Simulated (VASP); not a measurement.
# SnS (F-43m) in VASP: a series of runs

One crystal, SnS, is run at these levels: PBEsol; tasks: single point.

Everything below comes from runs of VASP 6.6.1. Logs are shortened: lines on timing, memory, paths and dates and some standing lists are left out, and cuts for length are marked.

### Step 1. The structure

It takes space group F-43m (No. 216, cubic). Conventional cell: a = 6.530 Å, b = 6.530 Å, c = 6.530 Å, α = 90.00°, β = 90.00°, γ = 90.00°. Around Sn (site symmetry -43m) lie 4 S at 2.83 Å. S (site symmetry -43m) is surrounded by 4 Sn at 2.83 Å.

Measurements of this composition are mostly on another form, of space group No. 62.

### Step 2. Single point, PBEsol, spin-orbit coupling, no magnetisation

File INCAR:

```
PREC = Accurate
ENCUT = 520
EDIFF = 1E-7
ISMEAR = 0
SIGMA = 0.02
LREAL = F
LASPH = T
NELM = 100
ALGO = Normal
ISIF = 2
LWAVE = F
LCHARG = F
MAGMOM = 0 0 0 0 0 0
LORBIT = 11
LSORBIT = T
GGA_COMPAT = F
GGA = PS
NBANDS = 36
```

File KPOINTS:

```
Automatic mesh
0
Gamma
  3 3 3
```

File POSCAR:

```
SnS
1.0
    0.0000000000      3.2651420000      3.2651420000
    3.2651420000      0.0000000000      3.2651420000
    3.2651420000      3.2651420000      0.0000000000
Sn S
1 1
Direct
    0.0000000000      0.0000000000      0.0000000000
    0.2500000000      0.2500000000      0.2500000000
```

Potentials or basis: VASP PAW PBE potentials, release 64 (Sn_d, S).

Started as:

```sh
> cat potpaw_PBE.64/Sn_d/POTCAR potpaw_PBE.64/S/POTCAR > POTCAR
> mpirun -np 1 vasp_ncl > vasp.out
```

OUTCAR:

```text
PREC = Accurate
   ENCUT = 520
   EDIFF = 1E-7
   ISMEAR = 0
   LREAL = F
   LASPH = T
   NELM = 100
   ISIF = 2
   LORBIT = 11
   LSORBIT = T
   GGA = PS

 Found      5 irreducible k-points:

 Following reciprocal coordinates:
            Coordinates               Weight
  0.000000  0.000000  0.000000      1.000000
  0.333333  0.000000  0.000000      4.000000
 -0.333333  0.000000  0.000000      4.000000
  0.333333  0.333333  0.000000      6.000000
 -0.333333  0.333333  0.000000     12.000000
   k-points           NKPTS =      5   k-points in BZ     NKDIM =      5   number of bands    NBANDS=     36
   number of dos      NEDOS =    301   number of ions     NIONS =      2
   total plane-waves  NPLWV =  46656
   dimension x,y,z NGX =    36 NGY =   36 NGZ =   36
   dimension x,y,z NGXF=    72 NGYF=   72 NGZF=   72
   ions per type =               1   1
   NGX,Y,Z   is equivalent  to a cutoff of  12.96, 12.96, 12.96 a.u.
   NGXF,Y,Z  is equivalent  to a cutoff of  25.92, 25.92, 25.92 a.u.
 SYSTEM =  unknown system
   PREC   = accura    normal or accurate (medium, high low for compatibility)
   ISTART =      0    job   : 0-new  1-cont  2-samecut
   ICHARG =      2    charge: 1-file 2-atom 10-const
   ISPIN  =      1    spin polarized calculation?
   LNONCOLLINEAR =      T non collinear calculations
   LSORBIT =      T    spin-orbit coupling
   LASPH  =      T    aspherical Exc in radial PAW
   ENCUT  =  520.0 eV  38.22 Ry    6.18 a.u.   8.59  8.59  8.59*2*pi/ulx,y,z
   NELM   =    100;   NELMIN=  2; NELMDL= -5     # of ELM steps
   EDIFF  = 0.1E-06   stopping-criterion for ELM
   LREAL  =      F    real-space projection
   EDIFFG = 0.1E-05   stopping-criterion for IOM
   NSW    =      0    number of steps for IOM
   IBRION =     -1    ionic relax: 0-MD 1-quasi-New 2-CG
   NFREE  =      0    steps in history (QN), initial steepest desc. (CG)
   ISIF   =      2    stress and relaxation
   ISYM   =      2    0-nonsym 1-usesym 2-fastsym
   POTIM  = 0.5000    time-step for ionic-motion
   TEBEG  =    0.0;   TEEND  =   0.0 temperature during run
   PSTRESS=    0.0 pullay stress
   NELECT =      20.0000    total number of electrons
   NUPDOWN=      -1.0000    fix difference up-down
   EMIN   =  10.00;   EMAX   =-10.00  energy-range for DOS
   EFERMI =   0.00;   METHOD = LEGACY
   ISMEAR =     0;   SIGMA  =   0.02  broadening in eV -4-tet -1-fermi 0-gaus
   EFERMI_NEDOS =   21; number of points for ismear=-14 and -15
   IALGO  =     38    algorithm
   IMIX   =      4    mixing-type and parameters
     AMIX     =   0.40;   BMIX     =  1.00
     AMIX_MAG =   1.60;   BMIX_MAG =  1.00
  volume/ion in A,a.u.               =      34.81       234.91
  Fermi-wavevector in a.u.,A,eV,Ry     =   1.080205  2.041291 15.875854  1.166842
  Thomas-Fermi vector in A             =   2.216190
[... 224 lines left out ...]
  energy-cutoff  :      520.00
  volume of cell :       69.62
      direct lattice vectors                 reciprocal lattice vectors
     0.000000000  3.265142000  3.265142000    -0.153132697  0.153132697  0.153132697
     3.265142000  0.000000000  3.265142000     0.153132697 -0.153132697  0.153132697
     3.265142000  3.265142000  0.000000000     0.153132697  0.153132697 -0.153132697

 POSITION                                       TOTAL-FORCE (eV/Angst)
 -----------------------------------------------------------------------------------
      0.00000      0.00000      0.00000        -0.000000     -0.000000      0.000000
      1.63257      1.63257      1.63257         0.000000      0.000000     -0.000000
 -----------------------------------------------------------------------------------
    total drift:                               -0.000000     -0.000000     -0.000000

  FREE ENERGIE OF THE ION-ELECTRON SYSTEM (eV)
  ---------------------------------------------------
  free  energy   TOTEN  =        -8.9503827874 eV

  energy  without entropy=       -8.9503827874  energy(sigma->0) =       -8.95038279

 Spin-Orbit-Coupling matrix elements

 Ion:    1  E_soc:     -0.0819722
 l=   1
     0.0000000    -0.0075221    -0.0075221
    -0.0075221     0.0000000    -0.0075221
    -0.0075221    -0.0075221     0.0000000
 l=   2
     0.0000000    -0.0012387     0.0000000    -0.0012387    -0.0049012
    -0.0012387     0.0000000    -0.0036759    -0.0012387    -0.0012253
     0.0000000    -0.0036759     0.0000000    -0.0036759     0.0000000
    -0.0012387    -0.0012387    -0.0036759     0.0000000    -0.0012253
    -0.0049012    -0.0012253     0.0000000    -0.0012253     0.0000000
 l=   3
     0.0000000     0.0000000     0.0000000     0.0000000     0.0000000     0.0000000     0.0000000
     0.0000000     0.0000000     0.0000000     0.0000000     0.0000000     0.0000000     0.0000000
     0.0000000     0.0000000     0.0000000     0.0000000     0.0000000     0.0000000     0.0000000
     0.0000000     0.0000000     0.0000000     0.0000000     0.0000000     0.0000000     0.0000000
     0.0000000     0.0000000     0.0000000     0.0000000     0.0000000     0.0000000     0.0000000
     0.0000000     0.0000000     0.0000000     0.0000000     0.0000000     0.0000000     0.0000000
     0.0000000     0.0000000     0.0000000     0.0000000     0.0000000     0.0000000     0.0000000

 Ion:    2  E_soc:     -0.0032732
 l=   1
     0.0000000    -0.0005455    -0.0005455
    -0.0005455     0.0000000    -0.0005455
    -0.0005455    -0.0005455     0.0000000
 l=   2
     0.0000000     0.0000000     0.0000000     0.0000000     0.0000000
     0.0000000     0.0000000     0.0000000     0.0000000     0.0000000
     0.0000000     0.0000000     0.0000000     0.0000000     0.0000000
     0.0000000     0.0000000     0.0000000     0.0000000     0.0000000
     0.0000000     0.0000000     0.0000000     0.0000000     0.0000000
 l=   3
     0.0000000     0.0000000     0.0000000     0.0000000     0.0000000     0.0000000     0.0000000
     0.0000000     0.0000000     0.0000000     0.0000000     0.0000000     0.0000000     0.0000000
     0.0000000     0.0000000     0.0000000     0.0000000     0.0000000     0.0000000     0.0000000
     0.0000000     0.0000000     0.0000000     0.0000000     0.0000000     0.0000000     0.0000000
     0.0000000     0.0000000     0.0000000     0.0000000     0.0000000     0.0000000     0.0000000
     0.0000000     0.0000000     0.0000000     0.0000000     0.0000000     0.0000000     0.0000000
     0.0000000     0.0000000     0.0000000     0.0000000     0.0000000     0.0000000     0.0000000

 total charge

# of ion       s       p       d       tot
------------------------------------------
    1        1.408   0.635   9.976  12.020
    2        1.366   2.263   0.000   3.629
--------------------------------------------------
tot          2.774   2.898   9.976  15.649

 magnetization (x)

# of ion       s       p       d       tot
------------------------------------------
    1       -0.000  -0.000   0.000  -0.000
    2       -0.000  -0.000   0.000  -0.000
--------------------------------------------------
tot         -0.000  -0.000   0.000  -0.000

 magnetization (y)

# of ion       s       p       d       tot
------------------------------------------
    1        0.000   0.000  -0.000  -0.000
    2       -0.000   0.000   0.000   0.000
--------------------------------------------------
tot         -0.000   0.000  -0.000   0.000

 magnetization (z)

# of ion       s       p       d       tot
------------------------------------------
    1       -0.000   0.000   0.000  -0.000
    2       -0.000  -0.000   0.000  -0.000
--------------------------------------------------
tot         -0.000  -0.000   0.000  -0.000
```

OSZICAR:

```text
N       E                     dE             d eps       ncg     rms          rms(c)
DAV:   1     0.185806830206E+03    0.18581E+03   -0.89567E+03   380   0.128E+03
DAV:   2     0.218048982502E+02   -0.16400E+03   -0.15502E+03   360   0.386E+02
DAV:   3    -0.767573501816E+01   -0.29481E+02   -0.28397E+02   412   0.135E+02
DAV:   4    -0.935701105804E+01   -0.16813E+01   -0.16715E+01   448   0.347E+01
DAV:   5    -0.940673789859E+01   -0.49727E-01   -0.49715E-01   480   0.608E+00    0.558E+00
DAV:   6    -0.894872578632E+01    0.45801E+00   -0.90091E-01   492   0.586E+00    0.364E+00
DAV:   7    -0.895191631234E+01   -0.31905E-02   -0.13383E-01   400   0.168E+00    0.200E+00
DAV:   8    -0.895041006317E+01    0.15062E-02   -0.15839E-02   468   0.100E+00    0.281E-01
DAV:   9    -0.894980011763E+01    0.60995E-03   -0.26290E-03   496   0.370E-01    0.164E-01
DAV:  10    -0.895006386913E+01   -0.26375E-03   -0.58321E-04   456   0.116E-01    0.707E-02
DAV:  11    -0.895037313730E+01   -0.30927E-03   -0.37541E-04   416   0.966E-02    0.134E-02
DAV:  12    -0.895037831808E+01   -0.51808E-05   -0.27388E-05   408   0.296E-02    0.577E-03
DAV:  13    -0.895038201635E+01   -0.36983E-05   -0.54732E-06   416   0.164E-02    0.315E-03
DAV:  14    -0.895038279471E+01   -0.77837E-06   -0.17552E-06   360   0.658E-03    0.107E-03
DAV:  15    -0.895038278738E+01    0.73383E-08   -0.12620E-07   408   0.342E-03
   1 F= -.89503828E+01 E0= -.89503828E+01  d E =-.117639E-23  mag=    -0.0000    -0.0000     0.0000
```

stdout:

```text
POSCAR found type information on POSCAR SnS
 POSCAR found :  2 types and       2 ions
 scaLAPACK will be used
 -----------------------------------------------------------------------------
|                                                                             |
|                                                                             |
|     You enforced a specific xc type in the INCAR file but a different       |
|     I HOPE YOU KNOW WHAT YOU ARE DOING!                                     |
|                                                                             |
 -----------------------------------------------------------------------------

 LDA part: xc-table for (Slater+PW92), standard interpolation
 POSCAR, INCAR and KPOINTS ok, starting setup
 FFT: planning ... GRIDC
 FFT: planning ... GRID_SOFT
 FFT: planning ... GRID
 WAVECAR not read
 entering main loop
```

Run time: 26 s. Hardware: 1 thread of Intel Xeon 6975P-C (Granite Rapids), shared host; peak memory 0.38 GiB.

The run converged, but some of its settings lie outside the range that counts as converged, so its numbers aren't taken as properties of the crystal.

What came out:

```yaml
Free_energy: -8.9504 eV
Pressure: -2.5 GPa
Valence_electrons_inside_the_program's_atomic_spheres: Sn 12.02; S 3.63
```

Caveat: the k mesh is coarse (spacing up to 0.56 Å⁻¹), so the values aren't converged; the PAW data sets were made with another functional, which shifts forces and pressure a little.

### Step 3. Single point, PBEsol, spin-orbit coupling, no magnetisation

Changes to INCAR since step 2:

```diff
@@ -1,3 +1,3 @@
 PREC = Accurate
-ENCUT = 520
+ENCUT = 650
 EDIFF = 1E-7
```

KPOINTS is that of step 2.

POSCAR is that of step 2.

Potentials or basis: VASP PAW PBE potentials, release 64 (Sn_d, S).

Started as:

```sh
> cat potpaw_PBE.64/Sn_d/POTCAR potpaw_PBE.64/S/POTCAR > POTCAR
> mpirun -np 1 vasp_ncl > vasp.out
```

Wall time 34 s (1 thread of Intel Xeon 6975P-C (Granite Rapids), shared host); peak memory 0.48 GiB.

These settings aren't checked as converged: the numbers below hold their error.

Results:

```yaml
Free_energy: -8.9510 eV
Pressure: -2.5 GPa
Valence_electrons_inside_the_program's_atomic_spheres: Sn 12.02; S 3.63
```

Caveat: the k mesh is coarse (spacing up to 0.56 Å⁻¹), so the values aren't converged; the PAW data sets were made with another functional, which shifts forces and pressure a little.

### Step 4. Single point, PBEsol, spin-orbit coupling, no magnetisation

Changes to INCAR since step 3:

```diff
@@ -1,3 +1,3 @@
 PREC = Accurate
-ENCUT = 650
+ENCUT = 280
 EDIFF = 1E-7
```

File KPOINTS:

```
Automatic mesh
0
Gamma
  5 5 5
```

POSCAR is that of step 3.

Potentials or basis: VASP PAW PBE potentials, release 64 (Sn_d, S).

Started as:

```sh
> cat potpaw_PBE.64/Sn_d/POTCAR potpaw_PBE.64/S/POTCAR > POTCAR
> mpirun -np 1 vasp_ncl > vasp.out
```

OUTCAR:

```text
PREC = Accurate
   ENCUT = 280
   EDIFF = 1E-7
   ISMEAR = 0
   LREAL = F
   LASPH = T
   NELM = 100
   ISIF = 2
   LORBIT = 11
   LSORBIT = T
   GGA = PS

 Found     14 irreducible k-points:

 Following reciprocal coordinates:
            Coordinates               Weight
  0.000000  0.000000  0.000000      1.000000
  0.200000  0.000000  0.000000      4.000000
 -0.200000  0.000000  0.000000      4.000000
  0.400000  0.000000  0.000000      4.000000
 -0.400000  0.000000  0.000000      4.000000
  0.200000  0.200000  0.000000      6.000000
   k-points           NKPTS =     14   k-points in BZ     NKDIM =     14   number of bands    NBANDS=     36
   number of dos      NEDOS =    301   number of ions     NIONS =      2
   total plane-waves  NPLWV =  21952
[... 358 lines left out ...]
     0.0000000     0.0000000     0.0000000     0.0000000     0.0000000     0.0000000     0.0000000
     0.0000000     0.0000000     0.0000000     0.0000000     0.0000000     0.0000000     0.0000000
     0.0000000     0.0000000     0.0000000     0.0000000     0.0000000     0.0000000     0.0000000
     0.0000000     0.0000000     0.0000000     0.0000000     0.0000000     0.0000000     0.0000000
     0.0000000     0.0000000     0.0000000     0.0000000     0.0000000     0.0000000     0.0000000
     0.0000000     0.0000000     0.0000000     0.0000000     0.0000000     0.0000000     0.0000000

 total charge

# of ion       s       p       d       tot
------------------------------------------
    1        1.415   0.633   9.966  12.014
    2        1.365   2.285   0.000   3.650
--------------------------------------------------
tot          2.780   2.917   9.966  15.664

 magnetization (x)

# of ion       s       p       d       tot
------------------------------------------
    1       -0.000   0.000  -0.000   0.000
    2        0.000   0.000   0.000   0.000
--------------------------------------------------
tot          0.000   0.000  -0.000   0.000

 magnetization (y)

# of ion       s       p       d       tot
------------------------------------------
    1       -0.000   0.000  -0.000  -0.000
    2        0.000   0.000   0.000   0.000
--------------------------------------------------
tot         -0.000   0.000  -0.000  -0.000

 magnetization (z)

# of ion       s       p       d       tot
------------------------------------------
    1        0.000  -0.000  -0.000   0.000
    2       -0.000   0.000   0.000   0.000
--------------------------------------------------
tot          0.000   0.000  -0.000   0.000
```

Run time: 23 s. Hardware: 1 thread of Intel Xeon 6975P-C (Granite Rapids), shared host; peak memory 0.24 GiB.

These settings aren't checked as converged: the numbers below hold their error.

What came out:

| Item | Value |
| --- | --- |
| Free energy | -8.8652 eV |
| Valence electrons inside the program's atomic spheres | Sn 12.01; S 3.65 |

Caveat: the cutoff is under 1.25 times the usual one of these potentials, so pressure, stress and relaxed cells hold a basis-set (Pulay) error; the PAW data sets were made with another functional, which shifts forces and pressure a little.

(Part 1 of 2 ends here.)
